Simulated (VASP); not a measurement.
# Hf2H2Pd under changes of volume

One of the cells (12.416 Å³/atom); the others are scaled copies at fixed shape and fractional positions:

```
CELL_PARAMETERS angstrom
-1.60957 1.60957 5.99044
1.60957 -1.60957 5.99044
1.60957 1.60957 -5.99044
ATOMIC_POSITIONS crystal
Hf 0.35863 0.35863 0.00000
Hf 0.64136 0.64136 0.00000
Pd 0.00000 0.00000 0.00000
H 0.25000 0.75000 0.50000
H 0.75000 0.25000 0.50000
```

The cell comes from a database or a generator and needn't be the stable form of this composition.

* Program: VASP 6.6.1
* Functional: PBE
* Potentials or basis: VASP PAW PBE potentials, release 64 (Hf_pv, Pd, H)
* Cutoff: 520 eV
* k mesh: 11 × 11 × 11
* Occupations: fermi-dirac, width 0.05 eV
* Spin: no spin polarisation

```tsv
volume (Å³/atom)	energy over the lowest point (meV/atom)	pressure (GPa)	largest force (eV/Å)
11.909	20.43	10.2	0.256
12.162	?	?	?
12.416	0.00	2.8	0.149
12.922	0.51	-3.1	0.063
13.176	7.36	-5.6	0.027
```

**Question.** What does the run at 12.162 Å³/atom give?

**Answer.** Energy over the lowest point 7.32 meV/atom; pressure 6.3 GPa; largest force 0.200 eV/Å.

Worked out: A Birch-Murnaghan fit of order 2 (a polynomial in V^(-2/3)) to the other rows has its minimum at 12.65 Å³/atom with B0 = V·E''(V) = 150 GPa at fixed shape and positions, which overstates the stiffness. It gives 7.35 meV/atom at 12.162 Å³/atom, against the run's 7.32, and -dE/dV = 6.4 GPa, against 6.3.

Energies are extrapolated to zero smearing.

Time and hardware: 5 timed runs behind this (PBE equation of state; inputs of 5 atoms) took 7.4 to 10 min of wall time each (median 8.1 min), on one MPI rank of Intel Xeon Platinum 8488C (Sapphire Rapids). Launch command: `mpirun -np 1 vasp_std > vasp.out`. The hosts were shared with other jobs, which can slow a run.
